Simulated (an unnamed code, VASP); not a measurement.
# BAs: VASP beside the unnamed code

One calculation is typed for both programs; each brings its own data sets. How far apart do they land? The structure shown comes from an earlier run, which isn't shown and may have moved the atoms alone.

Calculated with the unnamed code; plane waves, with VASP 6.6.1 beside it; LDA.

## 1. Set-up

Symmetry: F-43m, No. 216, cubic system. Conventional cell: a = 4.732 Å, b = 4.732 Å, c = 4.732 Å, α = 90.00°, β = 90.00°, γ = 90.00°. B has 4 As at 2.05 Å nearest. Nearest to As lie 4 B at 2.05 Å. Farther neighbours are not listed.

## 2. The unnamed code: elastic constants, LDA

Unnamed-code runs on norm-conserving files, of PseudoDojo where its log says so.

Elastic constants are differences of stresses under small strains, so they test the stress and the mesh.

The input, input.yaml:

```yaml
crystal:
  lattice:
    - [-2.3660479605, 0.0, 2.3660479605]
    - [0.0, 2.3660479605, 2.3660479605]
    - [-2.3660479605, 2.3660479605, 0.0]
  atoms:
    - { symbol: B, position: [0.0, 0.0, 0.0] }
    - { symbol: As, position: [0.25, 0.25, 0.25] }
kpoints:
  mp_grid: { grid: [12, 12, 12] }
hamiltonian:
  xc: lda
  pseudopotentials: { kind: nc, accuracy: standard }
scf:
  occupations: { method: fixed }
output:
  forces: true
  stress: true
  eigenvalues: true
basis:
  ecutwfc: 1278.935
elastic:
  mode: relaxed_ion
```

The run is started by

```bash
$ dft run input.yaml --threads 8 --pin off --max-ram 16384MiB --backend cpu --events-out ev --progress --plain --runs-dir out
```

Output:

```text
Engine: dft, aarch64-unknown-linux-gnu
Pseudopotentials: kind: nc
Pseudopotential: B, nc, valence charge 3, recommended cutoff 1034.032677 eV (normal), B.nc.paw (PseudoDojo's, or run here from an input of PseudoDojo's; its table is named by hamiltonian.pseudopotentials.accuracy)
Pseudopotential: As, nc, valence charge 15, recommended cutoff 1088.45545 eV (normal), As.nc.paw (PseudoDojo's, or run here from an input of PseudoDojo's; its table is named by hamiltonian.pseudopotentials.accuracy)
Functional definition: SPW92
  exchange = slater_x
  correlation = pw_c
Crystal: 2 atoms, lattice volume = 26.491 Å³
Basis set: ecut = 1278.935 eV, 2733 PW (Γ)
Bands: 13, of which v1, the nominal top of the filled ones, is band 9 counted from 1 (8 counted from 0)
Symmetry: 24 space group operations
Space group: F-43m (ITA 216), of the structure as read, at distance tolerance 3.0e-5 Å
k-points: 72 of 1728 (time reversal used)
Non-local potential: B, projectors of the file, l = 0: 2, l = 1: 2
Non-local potential: As, projectors of the file, l = 0: 2, l = 1: 2, l = 2: 2
Initial density: superposition of atomic densities (chi_scale 0.1, normalization cell, long waves kept (reshape's long-wave potential 0.00 eV rms))
Initial wavefunctions: pseudopotential atomic-orbital guess
Functional: x = slater, c = lda
SCF iter   1: F=—  HF=-2965.081673 eV  |F-HF|=—  |Δ(HF+E_count)|=         —  Δρ=8.33e-2  dr2=2.39e0  ethr=3.10e-3  ⟨swp⟩=4.3  Hψ=4840  notcnv=0  defer=124
preconditioner: auto → none  [insulator: Δε(μ)=1.837 eV  Ē_g=12.651 eV  n_scr=8 (ndim 8)  ℏωp=20.4 eV  f_vac=0.000  ε∞_Penn≈3.6]
SCF iter   2: F=—  HF=-2964.333087 eV  |F-HF|=—  |Δ(HF+E_count)|=   7.49e-1  Δρ=2.65e-2  dr2=1.61e-1  ethr=3.10e-3  ⟨swp⟩=3.0  Hψ=2099  notcnv=0  defer=117
SCF iter   3: F=—  HF=-2964.289481 eV  |F-HF|=—  |Δ(HF+E_count)|=   4.36e-2  Δρ=1.11e-2  dr2=2.03e-2  ethr=8.96e-4  ⟨swp⟩=2.7  Hψ=1348  notcnv=0  defer=134
SCF iter   4: F=—  HF=-2964.284900 eV  |F-HF|=—  |Δ(HF+E_count)|=   4.58e-3  Δρ=3.18e-3  dr2=1.69e-3  ethr=1.13e-4  ⟨swp⟩=2.0  Hψ=1120  notcnv=0  defer=135
SCF iter   5: F=—  HF=-2964.284561 eV  |F-HF|=—  |Δ(HF+E_count)|=   3.39e-4  Δρ=3.66e-4  dr2=1.86e-5  ethr=9.38e-6  ⟨swp⟩=2.9  Hψ=1404  notcnv=0  defer=135
SCF iter   6: F=—  HF=-2964.284567 eV  |F-HF|=—  |Δ(HF+E_count)|=   5.68e-6  Δρ=5.62e-5  dr2=4.59e-7  ethr=1.03e-7  ⟨swp⟩=2.1  Hψ=1545  notcnv=0  defer=126
SCF iter   7: F=—  HF=-2964.284565 eV  |F-HF|=—  |Δ(HF+E_count)|=   1.37e-6  Δρ=1.06e-5  dr2=1.53e-8  ethr=2.55e-9  ⟨swp⟩=2.4  Hψ=1395  notcnv=0  defer=84
SCF iter   8: F=—  HF=-2964.284565 eV  |F-HF|=—  |Δ(HF+E_count)|=   5.63e-9  Δρ=1.41e-6  dr2=1.33e-10  ethr=8.48e-11  ⟨swp⟩=2.2  Hψ=1455  notcnv=0  defer=84
SCF iter   9: F=—  HF=-2964.284565 eV  |F-HF|=—  |Δ(HF+E_count)|=  3.46e-11  Δρ=1.60e-7  dr2=2.48e-12  ethr=7.37e-13 (applied; sched 1.00e-12)  ⟨swp⟩=2.1  Hψ=1563  notcnv=0  defer=84
SCF iter  10: F=-2964.284565 eV  HF=-2964.284565 eV  |F-HF|=1.36e-12  |Δ(HF+E_count)|=  1.36e-12  Δρ=2.87e-8  dr2=4.44e-14  ethr=1.00e-12  ⟨swp⟩=7.6  Hψ=4729  notcnv=0
SCF 1 converged in 10 iterations: F = -2964.284565 eV  dr2 = 4.44e-14
Crystal: 2 atoms, lattice volume = 26.385 Å³
Symmetry: 8 space group operations
k-points: 163 of 1728 (time reversal used)
Initial density: handed on by an earlier stage of this run
Initial wavefunctions: those handed on with the density
iter 1 solved again at ethr=1.02e-6 eV; its pass at ethr=3.10e-3 eV (dr2=1.83e-4 eV) is discarded
SCF iter   1: F=—  HF=-2964.284242 eV  |F-HF|=—  |Δ(HF+E_count)|=         —  Δρ=7.16e-4  dr2=1.87e-4  ethr=1.02e-6  ⟨swp⟩=2.3  Hψ=13702  notcnv=0  defer=293
preconditioner: auto → none  [insulator: Δε(μ)=1.062 eV  Ē_g=12.613 eV  n_scr=8 (ndim 8)  ℏωp=20.4 eV  f_vac=0.000  ε∞_Penn≈3.6]
SCF iter   2: F=—  HF=-2964.284188 eV  |F-HF|=—  |Δ(HF+E_count)|=   5.36e-5  Δρ=1.84e-4  dr2=9.42e-6  ethr=1.02e-6  ⟨swp⟩=2.0  Hψ=2643  notcnv=0  defer=234
SCF iter   3: F=—  HF=-2964.284187 eV  |F-HF|=—  |Δ(HF+E_count)|=   1.59e-6  Δρ=7.44e-5  dr2=1.08e-6  ethr=5.23e-8  ⟨swp⟩=2.0  Hψ=2686  notcnv=0  defer=59
SCF iter   4: F=—  HF=-2964.284181 eV  |F-HF|=—  |Δ(HF+E_count)|=   5.21e-6  Δρ=1.85e-5  dr2=5.45e-8  ethr=5.98e-9  ⟨swp⟩=1.4  Hψ=2344  notcnv=0  defer=9
SCF iter   5: F=—  HF=-2964.284181 eV  |F-HF|=—  |Δ(HF+E_count)|=   2.53e-9  Δρ=1.74e-6  dr2=4.37e-10  ethr=3.03e-10  ⟨swp⟩=1.7  Hψ=2449  notcnv=0  defer=9
SCF iter   6: F=—  HF=-2964.284181 eV  |F-HF|=—  |Δ(HF+E_count)|=  1.16e-10  Δρ=1.18e-7  dr2=1.72e-12  ethr=2.43e-12  ⟨swp⟩=2.6  Hψ=3676  notcnv=0  defer=9
SCF iter   7: F=-2964.284181 eV  HF=-2964.284181 eV  |F-HF|=0.00e0  |Δ(HF+E_count)|=  1.82e-12  Δρ=1.82e-8  dr2=2.93e-14  ethr=1.00e-12  ⟨swp⟩=5.3  Hψ=7812  notcnv=0
SCF 2 converged in 7 iterations: F = -2964.284181 eV  dr2 = 2.93e-14
Crystal: 2 atoms, lattice volume = 26.597 Å³
iter 1 solved again at ethr=6.62e-11 eV; its pass at ethr=3.10e-3 eV (dr2=1.19e-8 eV) is discarded
[...]
SCF iter   5: F=—  HF=-2964.284513 eV  |F-HF|=—  |Δ(HF+E_count)|=  4.46e-11  Δρ=1.32e-7  dr2=1.35e-12  ethr=5.75e-13 (applied; sched 1.00e-12)  ⟨swp⟩=2.3  Hψ=5801  notcnv=0  defer=548
SCF iter   6: F=—  HF=-2964.284513 eV  |F-HF|=—  |Δ(HF+E_count)|=  1.82e-12  Δρ=2.51e-8  dr2=1.26e-13  ethr=1.00e-12  ⟨swp⟩=5.1  Hψ=13245  notcnv=0
SCF iter   7: F=-2964.284513 eV  HF=-2964.284513 eV  |F-HF|=9.09e-13  |Δ(HF+E_count)|=  9.09e-13  Δρ=7.89e-9  dr2=1.27e-14  ethr=1.00e-12  ⟨swp⟩=4.5  Hψ=12328  notcnv=0
SCF 14 converged in 7 iterations: F = -2964.284513 eV  dr2 = 1.27e-14
relax step   2: F+E_penalty+E_count = -2964.28451319 eV  Δ(F+E_penalty+E_count) = -6.963e-6 eV  max|allowed force component| = 1.616e-9 eV/Å  Δτ_max = 0.0005 Å  (7 SCF iters, accepted)
[...]
relax step   1: F+E_penalty+E_count = -2964.28433055 eV  Δ(F+E_penalty+E_count) = +0.000e0 eV  max|allowed force component| = 3.082e-2 eV/Å  Δτ_max = 0.0000 Å  (9 SCF iters, accepted)
[...]
relax step   2: F+E_penalty+E_count = -2964.28435841 eV  Δ(F+E_penalty+E_count) = -2.785e-5 eV  max|allowed force component| = 6.332e-7 eV/Å  Δτ_max = 0.0009 Å  (7 SCF iters, accepted)
iter 1 solved again at ethr=1.00e-12 eV; its pass at ethr=3.10e-3 eV (dr2=6.58e-14 eV) is discarded
SCF iter   1: F=—  HF=-2964.284358 eV  |F-HF|=—  |Δ(HF+E_count)|=         —  Δρ=1.98e-8  dr2=6.08e-14  ethr=1.00e-12  ⟨swp⟩=2.1  Hψ=20185  notcnv=0
SCF iter   2: F=-2964.284358 eV  HF=-2964.284358 eV  |F-HF|=4.55e-13  |Δ(HF+E_count)|=  1.82e-12  Δρ=6.24e-9  dr2=2.90e-15  ethr=1.00e-12  ⟨swp⟩=5.0  Hψ=13147  notcnv=0
SCF 18 converged in 2 iterations: F = -2964.284358 eV  dr2 = 2.90e-15
SCF converged after 10 iterations
Free energy (F): -2964.284565 eV
Harris-Foulkes:  -2964.284565 eV  (|F-HF|=1.36e-12)
Internal energy: -2964.284565 eV  (E = F + TS)
E sigma→0 (E₀):  -2964.284565 eV
Fermi energy:    11.521347 eV
--- Per-component energies (eV) ---
  E_band       = -205.960897
  E_kinetic    = 2127.944129
  E_local      = -2116.455716  (includes V_loc(G=0)·N_el)
  E_nonlocal   = -1384.121987
  E_hartree    = 821.053396
  E_xc         = -670.553065
  E_vxc        = -475.434120  (∫ρ·V_xc dr)
  E_ewald      = -1742.151321
  E_smearing   = -0.000000  (= −TS)
  E_closure    = -0.000000  (closes the sum)
  Σ components = -2964.284565   (vs F -2964.284565, Δ=0.00e0)
--- Forces (eV/Å), atoms counted from 1 ---
  atom   1  B     -0.00000000    -0.00000000    -0.00000000
  atom   2  As     0.00000000     0.00000000     0.00000000
  max |Σ_I F_I| component: 9.31e-17 eV/Å
--- Stress (GPa, compression-positive) ---
       -0.001135      -0.000000       0.000000
        0.000000      -0.001135       0.000000
        0.000000       0.000000      -0.001135
  P = ⅓ Tr σ = -0.0011 GPa (-0.011 kbar)
--- Band table (eV; the first three rows and the last of 72) ---
  k-point 0: bands = [... 5 lower, -4.1298, 11.5213, 11.5213, 11.5213, 14.8235, 14.8235, 14.8235, 16.5361]
  k-point 1: bands = [... 5 lower, -4.0132, 10.4762, 11.2962, 11.2962, 14.9990, 15.1191, 15.1191, 17.1243]
  k-point 2: bands = [... 5 lower, -3.6671, 8.5289, 10.8217, 10.8217, 14.9223, 15.7310, 15.7310, 18.3844]
  k-point 71: bands = [... 5 lower, 0.3032, 3.4677, 5.8549, 6.1555, 16.7468, 17.5457, 18.3095, 18.7635]
--- Elastic constants: 2 strain directions × 4 members + reference (group order 24) ---
  dense FFT box of the reference and of every strained cell: 40×40×40
  strains applied: 11, 23; error gains: componentwise 1.00 (the most a stress slope's error grows in a printed constant), spectral 1.73 (1 for all six strains in a standard setting)
  C = ∂σ_k/∂η_j (tension-positive GPa; Voigt order 11 22 33 23 13 12):
       289.548     75.324     75.324     -0.000      0.000      0.000
        75.324    289.548     75.324     -0.000     -0.000      0.000
        75.324     75.324    289.548     -0.000      0.000      0.000
         0.000     -0.000     -0.000    156.110      0.000     -0.000
        -0.000     -0.000      0.000     -0.000    156.110     -0.000
         0.000     -0.000      0.000     -0.000     -0.000    156.110
  reference stress σ⁰ (GPa):      0.001      0.001      0.001     -0.000     -0.000     -0.000
  C* (energy form; C + prestress term) asymmetry max|C*_kj − C*_jk| = 2.842e-14 GPa — a small one proves nothing (zero by symmetry where the batch's group is 432, −43m or m−3m); a large one is finite-difference/SCF noise where every solve meets its electron count
  moduli (Voigt/Reuss/Hill, GPa): K = 146.73/146.73/146.73   G = 136.51/131.96/134.24   E = 308.60   ν = 0.149
  mechanically stable: yes (min eigenvalue of sym C = 156.11 GPa)
  strain η (Voigt 11):  stress-route row diagonal C_11 = 289.55 GPa, energy-path curvature d²(F+E_count+ΔE)/dδ²/Ω₀ = 289.53 GPa
    cells at ±δ against ±2δ: C11 289.54 and 289.53 GPa, apart by 0.00 % of the column's largest entry
         δ    σ_11 (GPa)             F (eV)   n_scf  n_hpsi   n_pw
    -4.000e-3      -1.1624       -2964.2841813       7   36812   2770   relax 0 steps, max|allowed force component| 2.78e-17 eV/Å
    -2.000e-3      -0.5793       -2964.2844695       2   25986   2778   relax 0 steps, max|allowed force component| 3.47e-18 eV/Å
     2.000e-3       0.5789       -2964.2844691       3   26924   2786   relax 0 steps, max|allowed force component| 1.39e-17 eV/Å
     4.000e-3       1.1538       -2964.2841830       5   30540   2786   relax 0 steps, max|allowed force component| 2.78e-17 eV/Å
  strain η (Voigt 23):  stress-route row diagonal C_44 = 156.11 GPa, energy-path curvature d²(F+E_count+ΔE)/dδ²/Ω₀ = 156.11 GPa
    cells at ±δ against ±2δ: C44 156.11 and 156.11 GPa, apart by 0.00 % of the column's largest entry
         δ    σ_23 (GPa)             F (eV)   n_scf  n_hpsi   n_pw
    -4.000e-3      -0.6244       -2964.2843584       2   35981   2778   relax 3 steps, max|allowed force component| 1.38e-9 eV/Å
    -2.000e-3      -0.3122       -2964.2845132       2   35217   2778   relax 2 steps, max|allowed force component| 3.73e-7 eV/Å
     2.000e-3       0.3122       -2964.2845132       2   35258   2778   relax 2 steps, max|allowed force component| 1.62e-9 eV/Å
     4.000e-3       0.6244       -2964.2843584       2   35890   2778   relax 2 steps, max|allowed force component| 6.33e-7 eV/Å
```

It took 55 s on 8 threads of Arm Neoverse V2, shared host; peak memory 0.76 GiB.

Reading the cycles: dr2 is the Hartree energy of the density residual (eV), the measure of convergence; HF is the Harris–Foulkes estimate of the energy, which meets the free energy F at convergence.

[end of part 1 of 2]

[Lines on the potential files, build, host, timing and source positions are cut from VASP's logs without a mark.]

[Logs are printed without paths, hosts, clocks, repeated set-up lines and the standing remarks that a program may print on its own settings, such as how far it seeks lower states.]

[Hosts, paths, dates, database ids (printed as entryN), source tags and the programs' standing remarks are cut or masked in the printed files.]

[VASP runs that did not converge can be left out without a line of their own.]
